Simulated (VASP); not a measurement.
# ZnGeAs2 (I-42d) in VASP: single point with PBEsol

Aim: the single point of ZnGeAs2 with PBEsol.

Program: VASP 6.6.1. These are calculated values, not measurements. Logs are shortened: lines on timing, memory, paths and dates and some standing lists are left out, and cuts for length are marked.

### Step 1. The cell of the first run

The structure is tetragonal, space group I-42d (No. 122). Conventional cell: a = 5.708 Å, b = 5.708 Å, c = 11.224 Å, α = 90.00°, β = 90.00°, γ = 90.00°. Within 3.2 Å of As (site symmetry 2) lie 2 Ge at 2.41 Å and 2 Zn at 2.50 Å. Ge (site symmetry -4) has 4 As at 2.41 Å within 3.2 Å. Zn (site symmetry -4) has 4 As at 2.50 Å within 3.3 Å.

### Step 2. Single point, PBEsol (22.85 Å³/atom)

Input file INCAR:

```
SYSTEM = ZnGeAs2
ALGO = Normal
EDIFF = 1E-7
ENCUT = 520
GGA = PS
ISIF = 2
ISMEAR = -1
LASPH = .TRUE.
LCHARG = .FALSE.
LREAL = .FALSE.
LWAVE = .FALSE.
NBANDS = 46
NELM = 80
PREC = Accurate
SIGMA = 0.05
```

Input file KPOINTS:

```
k-points
0
G
  7 7 7
  0 0 0
```

Input file POSCAR:

```
ZnGeAs2
1.0
   -2.8537753816      2.8537753816      5.6119216058
    2.8537753816     -2.8537753816      5.6119216058
    2.8537753816      2.8537753816     -5.6119216058
As Ge Zn
4 2 2
Direct
    0.1390000000      0.6250000000      0.0140000000
    0.8750000000      0.8610000000      0.4860000000
    0.6110000000      0.1250000000      0.9860000000
    0.3750000000      0.3890000000      0.5140000000
    0.2500000000      0.7500000000      0.5000000000
    0.5000000000      0.5000000000      0.0000000000
    0.7500000000      0.2500000000      0.5000000000
    0.0000000000      0.0000000000      0.0000000000
```

Potentials or basis: VASP PAW PBE potentials, release 64 (As, Ge_d, Zn).

On the command line:

```bash
$ cat potpaw_PBE.64/As/POTCAR potpaw_PBE.64/Ge_d/POTCAR potpaw_PBE.64/Zn/POTCAR > POTCAR
$ mpirun -np 1 vasp_std > vasp.out
```

OUTCAR:

```text
SYSTEM = ZnGeAs2
   EDIFF = 1E-7
   ENCUT = 520
   GGA = PS
   ISIF = 2
   ISMEAR = -1
   LASPH = .TRUE.
   LREAL = .FALSE.
   NELM = 80
   PREC = Accurate

 ion  position               nearest neighbor table
   1  0.139  0.625  0.014-   5 2.41   6 2.41   8 2.50   7 2.50
   2  0.875  0.861  0.486-   5 2.41   6 2.41   8 2.50   7 2.50
   3  0.611  0.125  0.986-   5 2.41   6 2.41   7 2.50   8 2.50
   4  0.375  0.389  0.514-   5 2.41   6 2.41   7 2.50   8 2.50
   5  0.250  0.750  0.500-   1 2.41   2 2.41   3 2.41   4 2.41
   6  0.500  0.500  0.000-   1 2.41   2 2.41   3 2.41   4 2.41
   7  0.750  0.250  0.500-   1 2.50   2 2.50   4 2.50   3 2.50
   8  0.000  0.000  0.000-   4 2.50   1 2.50   3 2.50   2 2.50

  LATTYP: Found a body centered tetragonal cell.
 ALAT       =     5.7075507632
 C/A-ratio  =     1.9664902998

  Lattice vectors:

 A1 = (  -2.8537753816,   2.8537753816,   5.6119216058)
 A2 = (   2.8537753816,  -2.8537753816,   5.6119216058)
 A3 = (   2.8537753816,   2.8537753816,  -5.6119216058)

Analysis of symmetry for initial positions (statically):
=====================================================================
 Subroutine PRICEL returns:
 Original cell was already a primitive cell.

 Routine SETGRP: Setting up the symmetry group for a
 body centered tetragonal supercell.

 Subroutine GETGRP returns: Found  8 space group operations
 (whereof  4 operations were pure point group operations)
 out of a pool of 16 trial point group operations.

The static configuration has the point symmetry S_4 .
 The point group associated with its full space group is D_2d.

Analysis of symmetry for dynamics (positions and initial velocities):
=====================================================================
 Subroutine PRICEL returns:
 Original cell was already a primitive cell.

 Routine SETGRP: Setting up the symmetry group for a
 body centered tetragonal supercell.

 Subroutine GETGRP returns: Found  8 space group operations
 (whereof  4 operations were pure point group operations)
 out of a pool of 16 trial point group operations.

The dynamic configuration has the point symmetry S_4 .
 The point group associated with its full space group is D_2d.

 Subroutine INISYM returns: Found  8 space group operations
 (whereof  4 operations are pure point group operations),
 and found     1 'primitive' translations

----------------------------------------------------------------------------------------

[... 110 lines left out ...]
   ISIF   =      2    stress and relaxation
   ISYM   =      2    0-nonsym 1-usesym 2-fastsym
   POTIM  = 0.5000    time-step for ionic-motion
   TEBEG  =    0.0;   TEEND  =   0.0 temperature during run
   PSTRESS=    0.0 pullay stress
   NELECT =      72.0000    total number of electrons
   NUPDOWN=      -1.0000    fix difference up-down
   EMIN   =  10.00;   EMAX   =-10.00  energy-range for DOS
   EFERMI =   0.00;   METHOD = LEGACY
   ISMEAR =    -1;   SIGMA  =   0.05  broadening in eV -4-tet -1-fermi 0-gaus
   EFERMI_NEDOS =   21; number of points for ismear=-14 and -15
   IALGO  =     38    algorithm
   IMIX   =      4    mixing-type and parameters
     AMIX     =   0.40;   BMIX     =  1.00
     AMIX_MAG =   1.60;   BMIX_MAG =  1.00
  volume/ion in A,a.u.               =      22.85       154.21
  Fermi-wavevector in a.u.,A,eV,Ry     =   1.200002  2.267675 19.592452  1.440005
  Thomas-Fermi vector in A             =   2.335850
   LORBIT       =      0    0 simple, 1 ext, 2 COOP (PROOUT), +10 PAW based schemes
   GGA     = PS    functional components
   LHFCALC =     F    Hartree Fock is set to
   AEXX    =    0.0000 exact exchange contribution
   IVDW    =     0    specifies the selected vdW correction
   LEPSILON=     F    determine dielectric tensor
   LRPA    =     F    only Hartree local field effects (RPA)
 non-spin polarized calculation
  energy-cutoff  :      520.00
  volume of cell :      182.81
 maximum number of plane-waves:      4945
 NGX is ok and might be reduce to    54
   NGX = 25   NGY = 25   NGZ = 25

 number of electron      72.0000028 magnetization

 Free energy of the ion-electron system (eV)
  ---------------------------------------------------
  ext. energy  EPLUGINS =         0.00000000
  ---------------------------------------------------
  free energy    TOTEN  =       -34.35346629 eV

  energy without entropy =      -34.35293290  energy(sigma->0) =      -34.35319960

 E-fermi :   3.3408     XC(G=0):  -9.6760

 val. band max:        3.2409867209   @ k =   0.0000   0.0000   0.0000
 cond. band min:       3.3894227444   @ k =   0.0000   0.0000   0.0000
 fundamental gap:      0.1484360235
 Fermi energy:         3.3408460353

 k-point     1 :       0.0000    0.0000    0.0000
  band No.  band energies     occupation
      1     -21.6437      2.00000
      2     -21.6428      2.00000
      3     -21.6428      2.00000
      4     -21.6385      2.00000
      5     -21.6338      2.00000
      6     -21.6338      2.00000
[... 1165 lines left out ...]
     45       8.1525      0.00000
     46       8.3427      0.00000

 [... further k-points ...]

------------------------ aborting loop because EDIFF is reached ----------------------------------------

  FORCE on cell =-STRESS in cart. coord.  units (eV):
  Direction    XX          YY          ZZ          XY          YZ          ZX
  --------------------------------------------------------------------------------------
  -------------------------------------------------------------------------------------
  Total       -0.5898288     -0.5898288     -0.8886060      0.0000000      0.0000000      0.0000000
  in kB       -5.1692245     -5.1692245     -7.7876900      0.0000000      0.0000000      0.0000000
  external PRESSURE =      -6.0420463 kB  Pullay stress =       0.0000000 kB

 VOLUME and BASIS-vectors are now :
 -----------------------------------------------------------------------------
  energy-cutoff  :      520.00
  volume of cell :      182.81
      direct lattice vectors                 reciprocal lattice vectors
    -2.853775382  2.853775382  5.611921606     0.000000000  0.175206501  0.089096041
     2.853775382 -2.853775382  5.611921606     0.175206501  0.000000000  0.089096041
     2.853775382  2.853775382 -5.611921606     0.175206501  0.175206501  0.000000000

 POSITION                                       TOTAL-FORCE (eV/Angst)
 -----------------------------------------------------------------------------------
      1.42689     -1.34698      4.20894         0.000000     -0.816423      0.000000
      1.34698      1.42689      7.01490         0.816423      0.000000     -0.000000
      1.42689      4.20076     -1.40298         0.000000      0.816423     -0.000000
      1.50679      1.42689      1.40298        -0.816423      0.000000      0.000000
      2.85378      0.00000      2.80596        -0.000000      0.000000      0.000000
      0.00000      0.00000      5.61192        -0.000000      0.000000      0.000000
      0.00000      2.85378      2.80596         0.000000      0.000000     -0.000000
      0.00000      0.00000      0.00000         0.000000      0.000000      0.000000
 -----------------------------------------------------------------------------------
    total drift:                                0.000011      0.000011      0.000008

  FREE ENERGIE OF THE ION-ELECTRON SYSTEM (eV)
  ---------------------------------------------------
  free  energy   TOTEN  =       -34.3534662932 eV

  energy  without entropy=      -34.3529329017  energy(sigma->0) =      -34.35319960
```

Wall time 9 min (1 thread of AMD EPYC 7R43 (Zen 3), shared host); peak memory 0.53 GiB.

Results:

```
Free energy            : -34.3535 eV
Pressure               : -0.6 GPa
Largest force          : 0.816 eV/Å
Band gap on the k mesh : 0.15 eV
```

Forces in eV/Å, atoms in the order of the input:
```
As   0.000 -0.816  0.000
As   0.816  0.000  0.000
As   0.000  0.816  0.000
As  -0.816  0.000  0.000
Ge   0.000  0.000  0.000
Ge   0.000  0.000  0.000
Zn   0.000  0.000  0.000
Zn   0.000  0.000  0.000
```

Caveat: the PAW data sets were made with another functional, which shifts forces and pressure a little.
